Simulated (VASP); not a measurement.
# Nb3Ir (Pm-3n) in VASP: single point with PBEsol

Aim: the single point of Nb3Ir with PBEsol.

Everything below comes from runs of VASP 6.6.1. Logs are shortened: lines on timing, memory, paths and dates and some standing lists are left out, and cuts for length are marked.

## Step 1: The crystal as given

Symmetry: Pm-3n, No. 223, cubic system. The conventional cell has a = 5.134 Å, b = 5.134 Å, c = 5.134 Å, α = 90.00°, β = 90.00°, γ = 90.00°. Around Nb (site symmetry -4m2) lie 2 Nb at 2.57 Å and 4 Ir at 2.87 Å. Ir (site symmetry m-3) is surrounded by 12 Nb at 2.87 Å.

## Step 2: Single point, PBEsol

File INCAR:

```
SYSTEM = Nb3Ir
ALGO     = Normal         ! electronic algorithm
EDIFF    = 1E-6           ! SCF threshold, eV
ENCUT    = 520            ! plane-wave cutoff, eV
GGA      = PS             ! functional
ISIF     = 2              ! what is computed and relaxed
ISMEAR   = 0              ! smearing method
LASPH    = .True.         ! aspherical terms in the spheres
LCHARG   = .False.        ! write CHGCAR
LREAL    = .False.        ! projectors in reciprocal space
LWAVE    = .False.        ! write WAVECAR
NBANDS   = 58             ! bands
NELM     = 60             ! most SCF steps
PREC     = Accurate       ! precision mode
SIGMA    = 0.1            ! smearing width, eV
```

File KPOINTS:

```
k-points
0
Gamma
  4 4 4
  0 0 0
```

File POSCAR:

```
Nb3Ir
1.0
    5.1339994170      0.0000000000      0.0000000000
    0.0000000000      5.1339994170      0.0000000000
    0.0000000000      0.0000000000      5.1339994170
Nb Ir
6 2
Direct
    0.2500000000      0.0000000000      0.5000000000
    0.5000000000      0.7500000000      0.0000000000
    0.7500000000      0.0000000000      0.5000000000
    0.5000000000      0.2500000000      0.0000000000
    0.0000000000      0.5000000000      0.7500000000
    0.0000000000      0.5000000000      0.2500000000
    0.0000000000      0.0000000000      0.0000000000
    0.5000000000      0.5000000000      0.5000000000
```

Potentials or basis: VASP PAW PBE potentials, release 64 (Nb_sv, Ir).

The run is started by

```
$ cat potpaw_PBE.64/Nb_sv/POTCAR potpaw_PBE.64/Ir/POTCAR > POTCAR
$ mpirun -np 1 vasp_std > vasp.out
```

OUTCAR:

```text
SYSTEM = Nb3Ir
   EDIFF = 1E-6
   ENCUT = 520
   GGA = PS
   ISIF = 2
   ISMEAR = 0
   LASPH = .True.
   LREAL = .False.
   NELM = 60
   PREC = Accurate

 ion  position               nearest neighbor table
   1  0.250  0.000  0.500-   3 2.57   3 2.57   8 2.87   7 2.87   8 2.87   7 2.87
   2  0.500  0.750  0.000-   4 2.57   4 2.57   8 2.87   8 2.87   7 2.87   7 2.87
   3  0.750  0.000  0.500-   1 2.57   1 2.57   8 2.87   7 2.87   8 2.87   7 2.87
   4  0.500  0.250  0.000-   2 2.57   2 2.57   8 2.87   8 2.87   7 2.87   7 2.87
   5  0.000  0.500  0.750-   6 2.57   6 2.57   8 2.87   7 2.87   7 2.87   8 2.87
   6  0.000  0.500  0.250-   5 2.57   5 2.57   8 2.87   7 2.87   7 2.87   8 2.87
   7  0.000  0.000  0.000-   1 2.87   2 2.87   3 2.87   4 2.87   5 2.87   6 2.87   1 2.87   3 2.87
                             5 2.87   6 2.87   2 2.87   4 2.87
   8  0.500  0.500  0.500-   1 2.87   2 2.87   3 2.87   4 2.87   5 2.87   6 2.87   2 2.87   4 2.87
                             1 2.87   3 2.87   5 2.87   6 2.87

  LATTYP: Found a simple cubic cell.
 ALAT       =     5.1339994170

  Lattice vectors:

 A1 = (   5.1339994170,   0.0000000000,   0.0000000000)
 A2 = (   0.0000000000,   5.1339994170,   0.0000000000)
 A3 = (   0.0000000000,   0.0000000000,   5.1339994170)

Analysis of symmetry for initial positions (statically):
=====================================================================
 Subroutine PRICEL returns:
 Original cell was already a primitive cell.

 Routine SETGRP: Setting up the symmetry group for a
 simple cubic supercell.

 Subroutine GETGRP returns: Found 48 space group operations
 (whereof 24 operations were pure point group operations)
 out of a pool of 48 trial point group operations.

The static configuration has the point symmetry T_h .
 The point group associated with its full space group is O_h .

Analysis of symmetry for dynamics (positions and initial velocities):
=====================================================================
 Subroutine PRICEL returns:
 Original cell was already a primitive cell.

 Routine SETGRP: Setting up the symmetry group for a
 simple cubic supercell.

 Subroutine GETGRP returns: Found 48 space group operations
 (whereof 24 operations were pure point group operations)
 out of a pool of 48 trial point group operations.

The dynamic configuration has the point symmetry T_h .
 The point group associated with its full space group is O_h .

 Subroutine INISYM returns: Found 48 space group operations
 (whereof 24 operations are pure point group operations),
 and found     1 'primitive' translations

----------------------------------------------------------------------------------------

                                     Primitive cell

  volume of cell :     135.3217

  direct lattice vectors                    reciprocal lattice vectors
     5.133999417  0.000000000  0.000000000     0.194779921  0.000000000  0.000000000
     0.000000000  5.133999417  0.000000000     0.000000000  0.194779921  0.000000000
     0.000000000  0.000000000  5.133999417     0.000000000  0.000000000  0.194779921

  length of vectors
     5.133999417  5.133999417  5.133999417     0.194779921  0.194779921  0.194779921

  position of ions in fractional coordinates (direct lattice)
     0.250000000  0.000000000  0.500000000
     0.500000000  0.750000000  0.000000000
     0.750000000  0.000000000  0.500000000
     0.500000000  0.250000000  0.000000000
     0.000000000  0.500000000  0.750000000
     0.000000000  0.500000000  0.250000000
     0.000000000  0.000000000  0.000000000
     0.500000000  0.500000000  0.500000000

  ion indices of the primitive-cell ions
   primitive index   ion index
                 1           1
                 2           2
                 3           3
                 4           4
                 5           5
                 6           6
                 7           7
                 8           8

----------------------------------------------------------------------------------------

 KPOINTS: k-points

Automatic generation of k-mesh.
 Grid dimensions read from file:
 generate k-points for:    4    4    4

 Generating k-lattice:

  Cartesian coordinates                     Fractional coordinates (reciprocal lattice)
     0.048694980  0.000000000  0.000000000     0.250000000  0.000000000  0.000000000
     0.000000000  0.048694980  0.000000000     0.000000000  0.250000000  0.000000000
     0.000000000  0.000000000  0.048694980     0.000000000  0.000000000  0.250000000

  Length of vectors
     0.048694980  0.048694980  0.048694980

  Shift w.r.t. Gamma in fractional coordinates (k-lattice)
     0.000000000  0.000000000  0.000000000

 Subroutine IBZKPT returns following result:
 ===========================================

 Found     10 irreducible k-points:

 Following reciprocal coordinates:
            Coordinates               Weight
  0.000000  0.000000  0.000000      1.000000
  0.250000  0.000000  0.000000      6.000000
  0.500000  0.000000  0.000000      3.000000
  0.250000  0.250000  0.000000     12.000000
  0.500000  0.250000  0.000000     12.000000
  0.500000  0.500000  0.000000      3.000000
  0.250000  0.250000  0.250000      8.000000
  0.500000  0.250000  0.250000     12.000000
  0.500000  0.500000  0.250000      6.000000
  0.500000  0.500000  0.500000      1.000000
   k-points           NKPTS =     10   k-points in BZ     NKDIM =     10   number of bands    NBANDS=     58
   number of dos      NEDOS =    301   number of ions     NIONS =      8
   total plane-waves  NPLWV =  64000
   dimension x,y,z NGX =    40 NGY =   40 NGZ =   40
   dimension x,y,z NGXF=    80 NGYF=   80 NGZF=   80
   ions per type =               6   2
   NGX,Y,Z   is equivalent  to a cutoff of  12.95, 12.95, 12.95 a.u.
   NGXF,Y,Z  is equivalent  to a cutoff of  25.91, 25.91, 25.91 a.u.
 SYSTEM =  Nb3Ir
   PREC   = accura    normal or accurate (medium, high low for compatibility)
   ISTART =      0    job   : 0-new  1-cont  2-samecut
   ICHARG =      2    charge: 1-file 2-atom 10-const
   ISPIN  =      1    spin polarized calculation?
   LNONCOLLINEAR =      F non collinear calculations
   LSORBIT =      F    spin-orbit coupling
   LASPH  =      T    aspherical Exc in radial PAW
   ENCUT  =  520.0 eV  38.22 Ry    6.18 a.u.   9.55  9.55  9.55*2*pi/ulx,y,z
   NELM   =     60;   NELMIN=  2; NELMDL= -5     # of ELM steps
   EDIFF  = 0.1E-05   stopping-criterion for ELM
   LREAL  =      F    real-space projection
   EDIFFG = 0.1E-04   stopping-criterion for IOM
   NSW    =      0    number of steps for IOM
   IBRION =     -1    ionic relax: 0-MD 1-quasi-New 2-CG
   NFREE  =      0    steps in history (QN), initial steepest desc. (CG)
   ISIF   =      2    stress and relaxation
   ISYM   =      2    0-nonsym 1-usesym 2-fastsym
   POTIM  = 0.5000    time-step for ionic-motion
   TEBEG  =    0.0;   TEEND  =   0.0 temperature during run
   PSTRESS=    0.0 pullay stress
   NELECT =      96.0000    total number of electrons
   NUPDOWN=      -1.0000    fix difference up-down
   EMIN   =  10.00;   EMAX   =-10.00  energy-range for DOS
   EFERMI =   0.00;   METHOD = LEGACY
   ISMEAR =     0;   SIGMA  =   0.10  broadening in eV -4-tet -1-fermi 0-gaus
   EFERMI_NEDOS =   21; number of points for ismear=-14 and -15
   IALGO  =     38    algorithm
   IMIX   =      4    mixing-type and parameters
     AMIX     =   0.40;   BMIX     =  1.00
     AMIX_MAG =   1.60;   BMIX_MAG =  1.00
  volume/ion in A,a.u.               =      16.92       114.15
  Fermi-wavevector in a.u.,A,eV,Ry     =   1.460078  2.759148 29.005283  2.131828
  Thomas-Fermi vector in A             =   2.576570
   LORBIT       =      0    0 simple, 1 ext, 2 COOP (PROOUT), +10 PAW based schemes
   GGA     = PS    functional components
   LHFCALC =     F    Hartree Fock is set to
   AEXX    =    0.0000 exact exchange contribution
   IVDW    =     0    specifies the selected vdW correction
   LEPSILON=     F    determine dielectric tensor
   LRPA    =     F    only Hartree local field effects (RPA)
 non-spin polarized calculation
 Gauss-broadening in eV      SIGMA  =   0.10
  energy-cutoff  :      520.00
  volume of cell :      135.32
 maximum number of plane-waves:      3743
 NGX is ok and might be reduce to    40
   NGX = 19   NGY = 19   NGZ = 19

 number of electron      95.9999984 magnetization

 Free energy of the ion-electron system (eV)
  ---------------------------------------------------
  ext. energy  EPLUGINS =         0.00000000
  ---------------------------------------------------
  free energy    TOTEN  =       -88.95541057 eV

  energy without entropy =      -88.92202649  energy(sigma->0) =      -88.93871853

 E-fermi :  11.2602     XC(G=0): -12.9855

 val. band max:       11.2219190498   @ k =   0.5000   0.2500   0.0000
 cond. band min:      11.2683365730   @ k =   0.5000   0.2500   0.2500
 fundamental gap:      0.0464175233
 Fermi energy:        11.2601935705

 k-point     1 :       0.0000    0.0000    0.0000
  band No.  band energies     occupation
      1     -43.6530      2.00000
      2     -43.5484      2.00000
      3     -43.5484      2.00000
      4     -43.2535      2.00000
      5     -43.2535      2.00000
      6     -43.2535      2.00000
[... 50 lines left out ...]
     57      13.5724      0.00000
     58      14.6912      0.00000

 k-point     2 :       0.2500    0.0000    0.0000
  band No.  band energies     occupation
      1     -43.6300      2.00000
      2     -43.5599      2.00000
      3     -43.5143      2.00000
      4     -43.3020      2.00000
      5     -43.2536      2.00000
      6     -43.2536      2.00000
[... 50 lines left out ...]
     57      14.1802      0.00000
     58      14.2300      0.00000
[... 425 lines left out ...]
     57      13.5109      0.00000
     58      13.7640      0.00000

 k-point    10 :       0.5000    0.5000    0.5000
  band No.  band energies     occupation
      1     -43.4213      2.00000
      2     -43.4213      2.00000
      3     -43.4213      2.00000
      4     -43.4213      2.00000
      5     -43.4213      2.00000
      6     -43.4213      2.00000
[... 50 lines left out ...]
     57      13.5084      0.00000
     58      13.5091      0.00000

------------------------ aborting loop because EDIFF is reached ----------------------------------------

  FORCE on cell =-STRESS in cart. coord.  units (eV):
  Direction    XX          YY          ZZ          XY          YZ          ZX
  --------------------------------------------------------------------------------------
  -------------------------------------------------------------------------------------
  Total       -3.5547496     -3.5547496     -3.5547496      0.0000000     -0.0000000      0.0000000
  in kB      -42.0874053    -42.0874053    -42.0874053      0.0000000     -0.0000000      0.0000000
  external PRESSURE =     -42.0874053 kB  Pullay stress =       0.0000000 kB

 VOLUME and BASIS-vectors are now :
 -----------------------------------------------------------------------------
  energy-cutoff  :      520.00
  volume of cell :      135.32
      direct lattice vectors                 reciprocal lattice vectors
     5.133999417  0.000000000  0.000000000     0.194779921  0.000000000  0.000000000
     0.000000000  5.133999417  0.000000000     0.000000000  0.194779921  0.000000000
     0.000000000  0.000000000  5.133999417     0.000000000  0.000000000  0.194779921

 POSITION                                       TOTAL-FORCE (eV/Angst)
 -----------------------------------------------------------------------------------
      1.28350      0.00000      2.56700        -0.000000      0.000000      0.000000
      2.56700      3.85050      0.00000        -0.000000      0.000000     -0.000000
      3.85050      0.00000      2.56700         0.000000      0.000000      0.000000
      2.56700      1.28350      0.00000        -0.000000     -0.000000      0.000000
      0.00000      2.56700      3.85050         0.000000      0.000000     -0.000000
      0.00000      2.56700      1.28350         0.000000     -0.000000      0.000000
      0.00000      0.00000      0.00000         0.000000     -0.000000     -0.000000
      2.56700      2.56700      2.56700         0.000000     -0.000000     -0.000000
 -----------------------------------------------------------------------------------
    total drift:                                0.000000     -0.000000      0.000000

  FREE ENERGIE OF THE ION-ELECTRON SYSTEM (eV)
  ---------------------------------------------------
  free  energy   TOTEN  =       -88.9554105733 eV

  energy  without entropy=      -88.9220264881  energy(sigma->0) =      -88.93871853
```

Wall time 2.6 min (1 thread of Intel Xeon 8259CL, shared host); peak memory 0.27 GiB.

Results:

- Free energy: -88.9554 eV
- Pressure: -4.2 GPa
- Band gap on the k mesh: none (metal or under the smearing width)

Levels at points of the mesh, in eV from the Fermi level:
```csv
k point,band 44,band 45,band 46,band 47,band 48,band 49,band 50,band 51,band 52,band 53
"(0.00, 0.00, 0.00)",-1.89,-1.46,-1.46,-0.97,-0.97,-0.97,0.57,0.57,0.89,0.89
"(0.50, 0.00, 0.00)",-2.00,-0.55,-0.55,-0.36,-0.36,0.10,0.10,0.29,0.29,0.89
"(0.50, 0.50, 0.00)",-1.14,-1.14,-0.23,-0.23,-0.18,-0.18,0.77,1.09,1.29,1.29
"(0.50, 0.50, 0.50)",-0.78,-0.78,-0.78,-0.78,-0.78,1.18,1.18,1.18,1.18,1.18
```

Caveat: the PAW data sets were made with another functional, which shifts forces and pressure a little.
